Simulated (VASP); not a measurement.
# BeNi3 (Pm-3m) in VASP: a series of runs, part 2 of 2

VASP 6.6.1. The steps go on from the part before.

**5. Single point, PBEsol, collinear spin, ferromagnetic start**

INCAR reads:

```
PREC     = Accurate       # precision mode
ENCUT    = 520            # plane-wave cutoff, eV
EDIFF    = 1E-7           # SCF threshold, eV
ISMEAR   = -1             # smearing method
SIGMA    = 0.1            # smearing width, eV
LREAL    = False          # projectors in reciprocal space
LASPH    = True           # aspherical terms in the spheres
NELM     = 150            # most SCF steps
ALGO     = Normal         # electronic algorithm
ISIF     = 2              # what is computed and relaxed
LWAVE    = False          # write WAVECAR
LCHARG   = False          # write CHGCAR
ISPIN    = 2              # spin polarisation
MAGMOM   = 0.17 1.3 1.3 1.3 # initial moments
LORBIT   = 11             # projections on sites
NUPDOWN  = 4.0            # fixed moment
LMAXMIX  = 4              # l up to which the mixer works
GGA      = PS             # functional
NBANDS   = 28             # bands
```

KPOINTS reads:

```
regular mesh
0
Gamma
  7 7 7
```

POSCAR reads:

```
BeNi3
1.0
    3.4189360000      0.0000000000      0.0000000000
    0.0000000000      3.4189360000      0.0000000000
    0.0000000000      0.0000000000      3.4189360000
Be Ni
1 3
Direct
    0.0000000000      0.0000000000      0.0000000000
    0.0000000000      0.5000000000      0.5000000000
    0.5000000000      0.0000000000      0.5000000000
    0.5000000000      0.5000000000      0.0000000000
```

Potentials or basis: VASP PAW PBE potentials, release 64 (Be, Ni).

Run with:

```bash
cat potpaw_PBE.64/Be/POTCAR potpaw_PBE.64/Ni/POTCAR > POTCAR
mpirun -np 1 vasp_std > vasp.out
```

OUTCAR:

```text
PREC = Accurate
   ENCUT = 520
   EDIFF = 1E-7
   ISMEAR = -1
   LREAL = False
   LASPH = True
   NELM = 150
   ISIF = 2
   ISPIN = 2
   LORBIT = 11
   NUPDOWN = 4.0
   GGA = PS

 ion  position               nearest neighbor table
   1  0.000  0.000  0.000-   2 2.42   3 2.42   4 2.42   2 2.42   3 2.42   2 2.42   4 2.42   2 2.42
                             3 2.42   4 2.42   3 2.42   4 2.42
   2  0.000  0.500  0.500-   1 2.42   3 2.42   4 2.42   1 2.42   4 2.42   1 2.42   3 2.42   1 2.42
                             3 2.42   4 2.42   4 2.42   3 2.42
   3  0.500  0.000  0.500-   1 2.42   2 2.42   4 2.42   1 2.42   4 2.42   2 2.42   4 2.42   4 2.42
                             1 2.42   2 2.42   1 2.42   2 2.42
   4  0.500  0.500  0.000-   1 2.42   2 2.42   3 2.42   2 2.42   3 2.42   1 2.42   3 2.42   3 2.42
                             1 2.42   2 2.42   2 2.42   1 2.42

  LATTYP: Found a simple cubic cell.
 ALAT       =     3.4189360000

  Lattice vectors:

 A1 = (   3.4189360000,   0.0000000000,   0.0000000000)
 A2 = (   0.0000000000,   3.4189360000,   0.0000000000)
 A3 = (   0.0000000000,   0.0000000000,   3.4189360000)

Analysis of symmetry for initial positions (statically):
=====================================================================
 Subroutine PRICEL returns:
 Original cell was already a primitive cell.

 Routine SETGRP: Setting up the symmetry group for a
 simple cubic supercell.

 Subroutine GETGRP returns: Found 48 space group operations
 (whereof 48 operations were pure point group operations)
 out of a pool of 48 trial point group operations.

The static configuration has the point symmetry O_h .

Analysis of symmetry for dynamics (positions and initial velocities):
=====================================================================
 Subroutine PRICEL returns:
 Original cell was already a primitive cell.

 Routine SETGRP: Setting up the symmetry group for a
 simple cubic supercell.

 Subroutine GETGRP returns: Found 48 space group operations
 (whereof 48 operations were pure point group operations)
 out of a pool of 48 trial point group operations.

The dynamic configuration has the point symmetry O_h .

Analysis of structural, dynamic, and magnetic symmetry:
=====================================================================
 Subroutine PRICEL returns:
 Original cell was already a primitive cell.

 Routine SETGRP: Setting up the symmetry group for a
 simple cubic supercell.

 Subroutine GETGRP returns: Found 48 space group operations
 (whereof 48 operations were pure point group operations)
 out of a pool of 48 trial point group operations.

The overall configuration has the point symmetry O_h .

 Subroutine INISYM returns: Found 48 space group operations
 (whereof 48 operations are pure point group operations),
 and found     1 'primitive' translations

----------------------------------------------------------------------------------------

                                     Primitive cell

[... 81 lines left out ...]
   ISTART =      0    job   : 0-new  1-cont  2-samecut
   ICHARG =      2    charge: 1-file 2-atom 10-const
   ISPIN  =      2    spin polarized calculation?
   LNONCOLLINEAR =      F non collinear calculations
   LSORBIT =      F    spin-orbit coupling
   LASPH  =      T    aspherical Exc in radial PAW
   ENCUT  =  520.0 eV  38.22 Ry    6.18 a.u.   6.36  6.36  6.36*2*pi/ulx,y,z
   NELM   =    150;   NELMIN=  2; NELMDL= -5     # of ELM steps
   EDIFF  = 0.1E-06   stopping-criterion for ELM
   LREAL  =      F    real-space projection
   EDIFFG = 0.1E-05   stopping-criterion for IOM
   NSW    =      0    number of steps for IOM
   IBRION =     -1    ionic relax: 0-MD 1-quasi-New 2-CG
   NFREE  =      0    steps in history (QN), initial steepest desc. (CG)
   ISIF   =      2    stress and relaxation
   ISYM   =      2    0-nonsym 1-usesym 2-fastsym
   POTIM  = 0.5000    time-step for ionic-motion
   TEBEG  =    0.0;   TEEND  =   0.0 temperature during run
   PSTRESS=    0.0 pullay stress
   NELECT =      32.0000    total number of electrons
   NUPDOWN=       4.0000    fix difference up-down
   EMIN   =  10.00;   EMAX   =-10.00  energy-range for DOS
   EFERMI =   0.00;   METHOD = LEGACY
   ISMEAR =    -1;   SIGMA  =   0.10  broadening in eV -4-tet -1-fermi 0-gaus
   EFERMI_NEDOS =   21; number of points for ismear=-14 and -15
   IALGO  =     38    algorithm
   IMIX   =      4    mixing-type and parameters
     AMIX     =   0.40;   BMIX     =  1.00
     AMIX_MAG =   1.60;   BMIX_MAG =  1.00
  volume/ion in A,a.u.               =       9.99        67.42
  Fermi-wavevector in a.u.,A,eV,Ry     =   1.520199  2.872760 31.443143  2.311006
  Thomas-Fermi vector in A             =   2.629082
   LORBIT       =     11    0 simple, 1 ext, 2 COOP (PROOUT), +10 PAW based schemes
   GGA     = PS    functional components
   LHFCALC =     F    Hartree Fock is set to
   AEXX    =    0.0000 exact exchange contribution
   IVDW    =     0    specifies the selected vdW correction
   LEPSILON=     F    determine dielectric tensor
   LRPA    =     F    only Hartree local field effects (RPA)
 spin polarized calculation
  energy-cutoff  :      520.00
  volume of cell :       39.96
 maximum number of plane-waves:      1092
 NGX is ok and might be reduce to    28
   NGX = 13   NGY = 13   NGZ = 13

 number of electron      31.9999995 magnetization       4.0000003

 Free energy of the ion-electron system (eV)
  ---------------------------------------------------
  ext. energy  EPLUGINS =         0.00000000
  ---------------------------------------------------
  free energy    TOTEN  =       -21.47490905 eV

  energy without entropy =      -21.31600020  energy(sigma->0) =      -21.39545463

 E-fermi :   8.3039     XC(G=0): -12.9718

 val. band max:       10.5960761041   @ k =   0.1429   0.0000   0.0000
 cond. band min:       8.3099426495   @ k =   0.4286   0.1429   0.0000
 fundamental gap:     -2.2861334547
 Fermi energy:        10.6251240641

 spin component 1

 k-point     1 :       0.0000    0.0000    0.0000
  band No.  band energies     occupation
      1      -0.8553      1.00000
      2       3.2025      1.00000
      3       4.4337      1.00000
      4       4.4337      1.00000
      5       4.4337      1.00000
      6       4.4575      1.00000
[... 609 lines left out ...]
     27      31.0126      0.00000
     28      31.0314      0.00000
 Fermi energy:         8.3039160075

 spin component 2

 k-point     1 :       0.0000    0.0000    0.0000
  band No.  band energies     occupation
      1      -0.4353      1.00000
      2       4.0702      1.00000
      3       5.4777      1.00000
      4       5.4777      1.00000
      5       5.4880      1.00000
      6       5.4880      1.00000
[... 609 lines left out ...]
     27      31.4011      0.00000
     28      31.4592      0.00000

------------------------ aborting loop because EDIFF is reached ----------------------------------------

  FORCE on cell =-STRESS in cart. coord.  units (eV):
  Direction    XX          YY          ZZ          XY          YZ          ZX
  --------------------------------------------------------------------------------------
  -------------------------------------------------------------------------------------
  Total        1.0592173      1.0592173      1.0592173      0.0000000     -0.0000000     -0.0000000
  in kB       42.4641811     42.4641811     42.4641811      0.0000000     -0.0000000     -0.0000000
  external PRESSURE =      42.4641811 kB  Pullay stress =       0.0000000 kB

 VOLUME and BASIS-vectors are now :
 -----------------------------------------------------------------------------
  energy-cutoff  :      520.00
  volume of cell :       39.96
      direct lattice vectors                 reciprocal lattice vectors
     3.418936000  0.000000000  0.000000000     0.292488657  0.000000000  0.000000000
     0.000000000  3.418936000  0.000000000     0.000000000  0.292488657  0.000000000
     0.000000000  0.000000000  3.418936000     0.000000000  0.000000000  0.292488657

 POSITION                                       TOTAL-FORCE (eV/Angst)
 -----------------------------------------------------------------------------------
      0.00000      0.00000      0.00000         0.000000      0.000000      0.000000
      0.00000      1.70947      1.70947         0.000000      0.000000      0.000000
      1.70947      0.00000      1.70947         0.000000      0.000000      0.000000
      1.70947      1.70947      0.00000         0.000000      0.000000      0.000000
 -----------------------------------------------------------------------------------
    total drift:                                0.000000      0.000000      0.000000

  FREE ENERGIE OF THE ION-ELECTRON SYSTEM (eV)
  ---------------------------------------------------
  free  energy   TOTEN  =       -21.4749090544 eV

  energy  without entropy=      -21.3160001971  energy(sigma->0) =      -21.39545463

 total charge

# of ion       s       p       d       tot
------------------------------------------
    1        0.402   0.634   0.000   1.035
    2        0.538   0.602   8.250   9.391
    3        0.538   0.602   8.250   9.391
    4        0.538   0.602   8.250   9.391
--------------------------------------------------
tot          2.017   2.439  24.751  29.208

 magnetization (x)

# of ion       s       p       d       tot
------------------------------------------
    1        0.033   0.108   0.000   0.141
    2        0.027   0.103   1.078   1.208
    3        0.027   0.103   1.078   1.208
    4        0.027   0.103   1.078   1.208
--------------------------------------------------
tot          0.114   0.416   3.234   3.764
```

It took 83 s on 1 thread of Intel Xeon 8259CL, shared host; peak memory 0.19 GiB.

What came out:

```yaml
Free_energy: -21.4749 eV
Pressure: 4.2 GPa
Net_moment: 4.00 μB per cell
Site_moments: Be +0.14; Ni +1.21 μB
Valence_electrons_inside_the_program's_atomic_spheres: Be 1.03; Ni 9.39
```

Caveat: the cell stands under pressure; the PAW data sets were made with another functional, which shifts forces and pressure a little; the total moment is fixed, so each spin has its own Fermi level and the state may be an excited one.

**6. Single point, PBEsol, collinear spin, ferromagnetic start**

INCAR reads:

```
ALGO = Normal
EDIFF = 1E-7
ENCUT = 520
GGA = PS
ISIF = 2
ISMEAR = -1
ISPIN = 2
LASPH = T
LCHARG = T
LELF = T
LMAXMIX = 4
LORBIT = 11
LREAL = F
LVHAR = T
LWAVE = F
MAGMOM = 0.34 1.64 1.64 1.64
NBANDS = 28
NELM = 150
NUPDOWN = 5.4
PREC = Accurate
SIGMA = 0.1
```

KPOINTS reads:

```
k-points
0
Gamma
  7 7 7
```

POSCAR is that of step 5.

Potentials or basis: VASP PAW PBE potentials, release 64 (Be, Ni).

Run with:

```bash
cat potpaw_PBE.64/Be/POTCAR potpaw_PBE.64/Ni/POTCAR > POTCAR
mpirun -np 1 vasp_std > vasp.out
```

It took 85 s on 1 thread of Intel Xeon 8259CL, shared host; peak memory 0.19 GiB.

It converged, with:

```
Free energy                                           : -19.1808 eV
Pressure                                              : 12.6 GPa
Net moment                                            : 5.40 μB per cell
Site moments                                          : Be +0.29; Ni +1.56 μB
Valence electrons inside the program's atomic spheres : Be 1.08; Ni 9.36
```

Caveat: the cell stands under pressure; the PAW data sets were made with another functional, which shifts forces and pressure a little; the total moment is fixed, so each spin has its own Fermi level and the state may be an excited one.

**7. Overview**

```csv
spin,fixed moment (μB),pressure (GPa),moment (μB)
"collinear, zero start",0.0,-5.4,0.00
"collinear, ferromagnetic start",1.3,-4.9,1.30
"collinear, ferromagnetic start",2.7,-1.4,2.70
"collinear, ferromagnetic start",4.0,4.2,4.00
"collinear, ferromagnetic start",5.4,12.6,5.40
```

Alike in all rows: task single point; level PBEsol; potentials or basis VASP PAW PBE potentials, release 64 (Be, Ni); cell as given; k mesh 7 × 7 × 7; cutoff (eV) 520; smearing fermi-dirac 0.1 eV.

Caveats: the PAW data sets were made with another functional, which shifts forces and pressure a little; the total moment is fixed, so each spin has its own Fermi level and the state may be an excited one (at least some runs); the cell stands under tension (at least some runs); the cell stands under pressure (at least some runs); the total moment is fixed, so each spin has its own Fermi level (at least some runs).

Total energies depend on the potentials used, so only differences within one code and one set of settings carry meaning.
